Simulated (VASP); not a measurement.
# Si15BC16 (a cell with a defect) in VASP: notebook, part 2 of 2

VASP 6.6.1.

### 4 Single point, PBE

Contents of INCAR:

```
PREC     = Accurate       # precision mode
ENCUT    = 520            # plane-wave cutoff, eV
EDIFF    = 1E-6           # SCF threshold, eV
ISMEAR   = -1             # smearing method
SIGMA    = 0.01           # smearing width, eV
LREAL    = Auto         
LASPH    = True           # aspherical terms in the spheres
NELM     = 120            # most SCF steps
ALGO     = Normal         # electronic algorithm
ISIF     = 2              # what is computed and relaxed
LWAVE    = False          # write WAVECAR
LCHARG   = False          # write CHGCAR
GGA      = PE             # functional
NELECT   = 128.0        
NBANDS   = 86             # bands
GGA_COMPAT= False
```

Contents of KPOINTS:

```
Automatic mesh
0
Gamma
  1 1 1
  0.25 0.25 0.25
```

Contents of POSCAR:

```
Si15BC16
1.0
    6.1879230256      0.0000000581      0.0000000000
   -3.0939615631      5.3588985078      0.0000000000
    0.0000000000      0.0000000000     10.1287833594
Si B C
15 1 16
Direct
    0.3348771772      0.1669355115      0.9376786375
    0.0031163683      0.0025655607      0.6823664104
    0.0022438879      0.0066351717      0.1923229271
    0.3346485685      0.6656219792      0.9375057404
    0.1656062968      0.8350563488      0.4388458028
    0.0027039197      0.4980099578      0.6822826278
    0.0019325746      0.4993154607      0.1921367827
    0.8360772031      0.1669427299      0.9375395341
    0.6664704464      0.3359607672      0.4388609871
    0.5014839119     -0.0006784651      0.6868638597
    0.4998737197      0.0014366289      0.1888269326
    0.8351549016      0.6666696678      0.9372623716
    0.6676611726      0.8339449816      0.4392659114
    0.4980128448      0.4974441966      0.6823157083
    0.4949487610      0.4993497365      0.1922916860
    0.1653364963      0.3360623186      0.4367226344
    0.3354719684      0.1653859358      0.7503435871
    0.1656561881      0.3362912702      0.2623587819
    0.0117153195      0.0211511470      0.4962184350
    0.0015999575      0.0015799183      0.0025465520
    0.3352311025      0.6646219595      0.7502270918
    0.1660105471      0.8360684617      0.2504413571
    0.0093712276      0.4920383463      0.4958952025
    0.0014761105      0.5003710359      0.0024079283
    0.8362928122      0.1656527584      0.7502576948
    0.6651359000      0.3353391233      0.2504458473
    0.5008410471      0.0007327208      0.5009810171
    0.5012534229      0.0006474338      0.0009157748
    0.8355021004      0.6652739813      0.7473440245
    0.6656310498      0.8360408598      0.2507647900
    0.4802258812      0.4899037027      0.4961025083
    0.5001809188      0.5003136738      0.0024841718
```

Potentials or basis: VASP PAW PBE potentials, release 64 (Si, B, C).

The run is started by

```sh
cat potpaw_PBE.64/Si/POTCAR potpaw_PBE.64/B/POTCAR potpaw_PBE.64/C/POTCAR > POTCAR
mpirun -np 1 vasp_std > vasp.out
```

OUTCAR:

```text
PREC = Accurate
   ENCUT = 520
   EDIFF = 1E-6
   ISMEAR = -1
   LREAL = Auto
   LASPH = True
   NELM = 120
   ISIF = 2
   GGA = PE
   NELECT = 128.0

 ion  position               nearest neighbor table
   1  0.335  0.167  0.938-  28 1.89  17 1.90  20 1.90  32 1.90   4 3.09   8 3.09  12 3.09  12 3.09
                            11 3.10   8 3.10   4 3.10  10 3.11  15 3.13  14 3.13   3 3.14   2 3.14
[... 759 lines left out ...]
  Total       -3.6964310     -4.9575749      7.4016414     -1.0342905     -0.0479568      0.0371417
  in kB      -17.6325641    -23.6484209     35.3070069     -4.9337300     -0.2287617      0.1771720
  external PRESSURE =      -1.9913260 kB  Pullay stress =       0.0000000 kB

 VOLUME and BASIS-vectors are now :
 -----------------------------------------------------------------------------
  energy-cutoff  :      520.00
  volume of cell :      335.88
      direct lattice vectors                 reciprocal lattice vectors
     6.187923026  0.000000058  0.000000000     0.161605112  0.093302757  0.000000000
    -3.093961563  5.358898508  0.000000000    -0.000000002  0.186605511  0.000000000
     0.000000000  0.000000000 10.128783359     0.000000000  0.000000000  0.098728541

 POSITION                                       TOTAL-FORCE (eV/Angst)
 -----------------------------------------------------------------------------------
      1.55570      0.89459      9.49754        -0.106530      0.056086     -0.010342
      0.01135      0.01375      6.91154         0.089305     -0.034920     -0.000806
     -0.00664      0.03556      1.94800        -0.087764      0.051164      0.002878
      0.01137      3.56700      9.49579        -0.099510      0.064865      0.003580
     -1.55887      4.47498      4.44497         0.103447     -0.077546     -0.003537
     -1.52409      2.66878      6.91069         0.089625     -0.033473     -0.017660
[... 24 lines left out ...]
      1.45586      2.62534      5.02491        -0.071772      0.183849      0.008299
      1.54713      2.68113      0.02516         0.088768     -0.053333     -0.005713
 -----------------------------------------------------------------------------------
    total drift:                               -0.015611     -0.008330     -0.016484

  FREE ENERGIE OF THE ION-ELECTRON SYSTEM (eV)
  ---------------------------------------------------
  free  energy   TOTEN  =      -238.2054808839 eV

  energy  without entropy=     -238.2054808839  energy(sigma->0) =     -238.20548088
```

OSZICAR:

```text
N       E                     dE             d eps       ncg     rms          rms(c)
DAV:   1     0.389554984234E+03    0.38955E+03   -0.58724E+04  1032   0.135E+03
DAV:   2    -0.225879798241E+03   -0.61543E+03   -0.58529E+03  1292   0.232E+02
DAV:   3    -0.263728922349E+03   -0.37849E+02   -0.37565E+02  1288   0.564E+01
DAV:   4    -0.264537452867E+03   -0.80853E+00   -0.80618E+00  1296   0.902E+00
DAV:   5    -0.264557138988E+03   -0.19686E-01   -0.19659E-01  1256   0.139E+00    0.329E+01
DAV:   6    -0.238841623682E+03    0.25716E+02   -0.86109E+01  1208   0.221E+01    0.147E+01
DAV:   7    -0.238336834388E+03    0.50479E+00   -0.66989E+00  1336   0.663E+00    0.651E+00
DAV:   8    -0.238211960930E+03    0.12487E+00   -0.46002E-01  1248   0.192E+00    0.194E+00
DAV:   9    -0.238203734699E+03    0.82262E-02   -0.65166E-02  1248   0.794E-01    0.328E-01
DAV:  10    -0.238205049183E+03   -0.13145E-02   -0.68284E-03  1296   0.261E-01    0.173E-01
DAV:  11    -0.238205478434E+03   -0.42925E-03   -0.11665E-03  1232   0.116E-01    0.607E-02
DAV:  12    -0.238205462321E+03    0.16113E-04   -0.13974E-04  1368   0.473E-02    0.328E-02
DAV:  13    -0.238205478993E+03   -0.16672E-04   -0.94900E-05  1312   0.329E-02    0.926E-03
DAV:  14    -0.238205480002E+03   -0.10087E-05   -0.74830E-06  1248   0.912E-03    0.357E-03
DAV:  15    -0.238205480884E+03   -0.88168E-06   -0.11865E-06   752   0.370E-03
   1 F= -.23820548E+03 E0= -.23820548E+03  d E =-.182941E-13
```

stdout:

```text
POSCAR found type information on POSCAR SiB C
 POSCAR found :  3 types and      32 ions
 scaLAPACK will be used
 LDA part: xc-table for (Slater+PW92), standard interpolation
 POSCAR, INCAR and KPOINTS ok, starting setup
 FFT: planning ... GRIDC
 FFT: planning ... GRID_SOFT
 FFT: planning ... GRID
 WAVECAR not read
 entering main loop
 the old and the new charge density differ
 old charge density:   127.00000 new  128.00000
    0.329E+01
```

Wall time 9.3 min (1 thread of Intel Xeon 8259CL, shared host); peak memory 0.47 GiB.

What came out:

| Property | Result |
| --- | --- |
| Free energy | -238.2055 eV |
| Largest force | 0.220 eV/Å |

Forces in eV/Å, atoms in the order of the input:
```
Si  -0.107  0.056 -0.010
Si   0.089 -0.035 -0.001
Si  -0.088  0.051  0.003
Si  -0.100  0.065  0.004
Si   0.103 -0.078 -0.004
Si   0.090 -0.033 -0.018
Si  -0.094  0.062  0.008
Si  -0.102  0.064  0.003
Si   0.105 -0.055 -0.009
Si   0.094 -0.043 -0.010
Si  -0.103  0.067  0.002
Si  -0.103  0.046  0.004
Si   0.080 -0.050 -0.009
Si   0.087 -0.019 -0.004
Si  -0.082  0.067 -0.002
B    0.139 -0.070  0.014
C   -0.154  0.088  0.025
C    0.129 -0.112 -0.007
C   -0.218 -0.026 -0.013
C    0.078 -0.051 -0.016
C   -0.146  0.090 -0.007
C    0.155 -0.087  0.012
C    0.016 -0.008  0.030
C    0.077 -0.064 -0.009
C   -0.153  0.078 -0.006
C    0.178 -0.091  0.010
C   -0.071  0.032  0.008
C    0.074 -0.065  0.008
C   -0.155  0.088 -0.004
C    0.162 -0.098 -0.003
C   -0.072  0.184  0.008
C    0.089 -0.053 -0.006
```

Caveat: the k points lie up to 0.59 Å⁻¹ apart; the cell carries a net charge on a neutralising background, which shifts energy and pressure; the cell is charged against a uniform background, so pressure and absolute levels hang on convention.

### 5 Single point, PBE

Contents of INCAR:

```
ALGO = Normal ; EDIFF = 1E-6
ENCUT = 520 ; GGA = PE
GGA_COMPAT = False ; ISIF = 2
ISMEAR = -1 ; LASPH = True
LCHARG = True ; LELF = True
LREAL = Auto ; LVHAR = True
LWAVE = False ; NBANDS = 86
NELM = 120 ; PREC = Accurate
SIGMA = 0.01
```

KPOINTS is that of step 4.

Contents of POSCAR:

```
Si15BC16
1.0
    6.1879230256      0.0000000581      0.0000000000
   -3.0939615631      5.3588985078      0.0000000000
    0.0000000000      0.0000000000     10.1287833594
Si B C
15 1 16
Direct
    0.3353787057      0.1659302383      0.9381192446
    0.0060948592      0.0019698295      0.6834128722
    0.0004754233      0.0083750803      0.1921882359
    0.3354531205      0.6648552119      0.9379756988
    0.1654702740      0.8359461312      0.4389544991
    0.0054663611      0.4969829987      0.6833883755
    0.0007217040      0.5021803349      0.1924438498
    0.8365756078      0.1658492586      0.9379659277
    0.6650964646      0.3354154948      0.4388134832
    0.5034245058     -0.0018581754      0.6873457682
    0.4991749585      0.0042278626      0.1887514519
    0.8357339171      0.6657171931      0.9378868558
    0.6660196149      0.8346008392      0.4386658022
    0.5003362675      0.4959994031      0.6832450489
    0.4947791244      0.5025368926      0.1925398666
    0.1661689433      0.3345871042      0.4395647018
    0.3373579281      0.1643890631      0.7497944589
    0.1641346128      0.3386760831      0.2615600182
    0.0110336815      0.0244411319      0.4953285774
    0.0022308381      0.0005074487      0.0020505940
    0.3370995739      0.6636126955      0.7494927402
    0.1651777707      0.8388513855      0.2500882063
    0.0076662087      0.4938359210      0.4949605292
    0.0019382909      0.4991798099      0.0018254620
    0.8382269809      0.1645618547      0.7493524861
    0.6641501340      0.3383771242      0.2500025508
    0.4992604717      0.0022047899      0.5008261928
    0.5018833744     -0.0001397974      0.0003547424
    0.8373020370      0.6642113134      0.7463128654
    0.6647219490      0.8388016618      0.2502765006
    0.4767111926      0.4904841365      0.4954911386
    0.5004825563      0.4992435151      0.0020317028
```

The run is started by

```sh
cat potpaw_PBE.64/Si/POTCAR potpaw_PBE.64/B/POTCAR potpaw_PBE.64/C/POTCAR > POTCAR
mpirun -np 1 vasp_std > vasp.out
```

Run time: 9.2 min. Hardware: 1 thread of Intel Xeon 8259CL, shared host; peak memory 0.48 GiB.

The run converged. Its results:

* Free energy: -245.3900 eV
* Pressure: -5.4 GPa
* Largest force: 0.245 eV/Å
* Band gap on the k mesh: zero (an odd number of electrons rules out a gap without spin polarisation)

Forces in eV/Å, atoms in the order of the input:
```
Si  -0.091  0.077  0.003
Si  -0.004 -0.070 -0.013
Si  -0.004  0.005  0.050
Si  -0.108  0.066  0.011
Si   0.090 -0.030 -0.045
Si   0.020 -0.077 -0.023
Si  -0.078  0.059 -0.003
Si  -0.092  0.066 -0.015
Si   0.079  0.012  0.000
Si   0.070 -0.022 -0.016
Si  -0.105  0.029 -0.010
Si  -0.105  0.033  0.001
Si   0.043  0.038  0.040
Si  -0.001 -0.008  0.040
Si  -0.086  0.030 -0.036
B    0.061 -0.016  0.050
C   -0.151  0.102  0.011
C    0.189 -0.116 -0.018
C   -0.159 -0.066 -0.008
C    0.032 -0.009 -0.034
C   -0.125  0.091 -0.013
C    0.138 -0.107  0.004
C    0.094 -0.072  0.035
C    0.065 -0.013  0.012
C   -0.170  0.104  0.011
C    0.200 -0.138  0.035
C    0.016 -0.026 -0.002
C    0.050 -0.042  0.004
C   -0.141  0.121 -0.004
C    0.172 -0.142  0.000
C    0.024  0.139 -0.061
C    0.076 -0.021 -0.007
```

Stress tensor (GPa, compression positive):
```
-6.09 -0.71  0.41
-0.71 -7.00 -0.22
 0.41 -0.22 -3.11
```

Levels at points of the mesh, in eV from the Fermi level:
```
           k point  band 61  band 62  band 63  band 64  band 65  band 66  band 67  band 68
(0.25, 0.25, 0.25)    -0.63    -0.54    -0.35     0.05     4.04     4.32     4.47     4.54
```

Caveat: the k points lie up to 0.59 Å⁻¹ apart, too coarse for converged energies and pressures of a metal; an odd number of electrons without spin polarisation forces a metal; a magnetic or distorted state may lie lower.
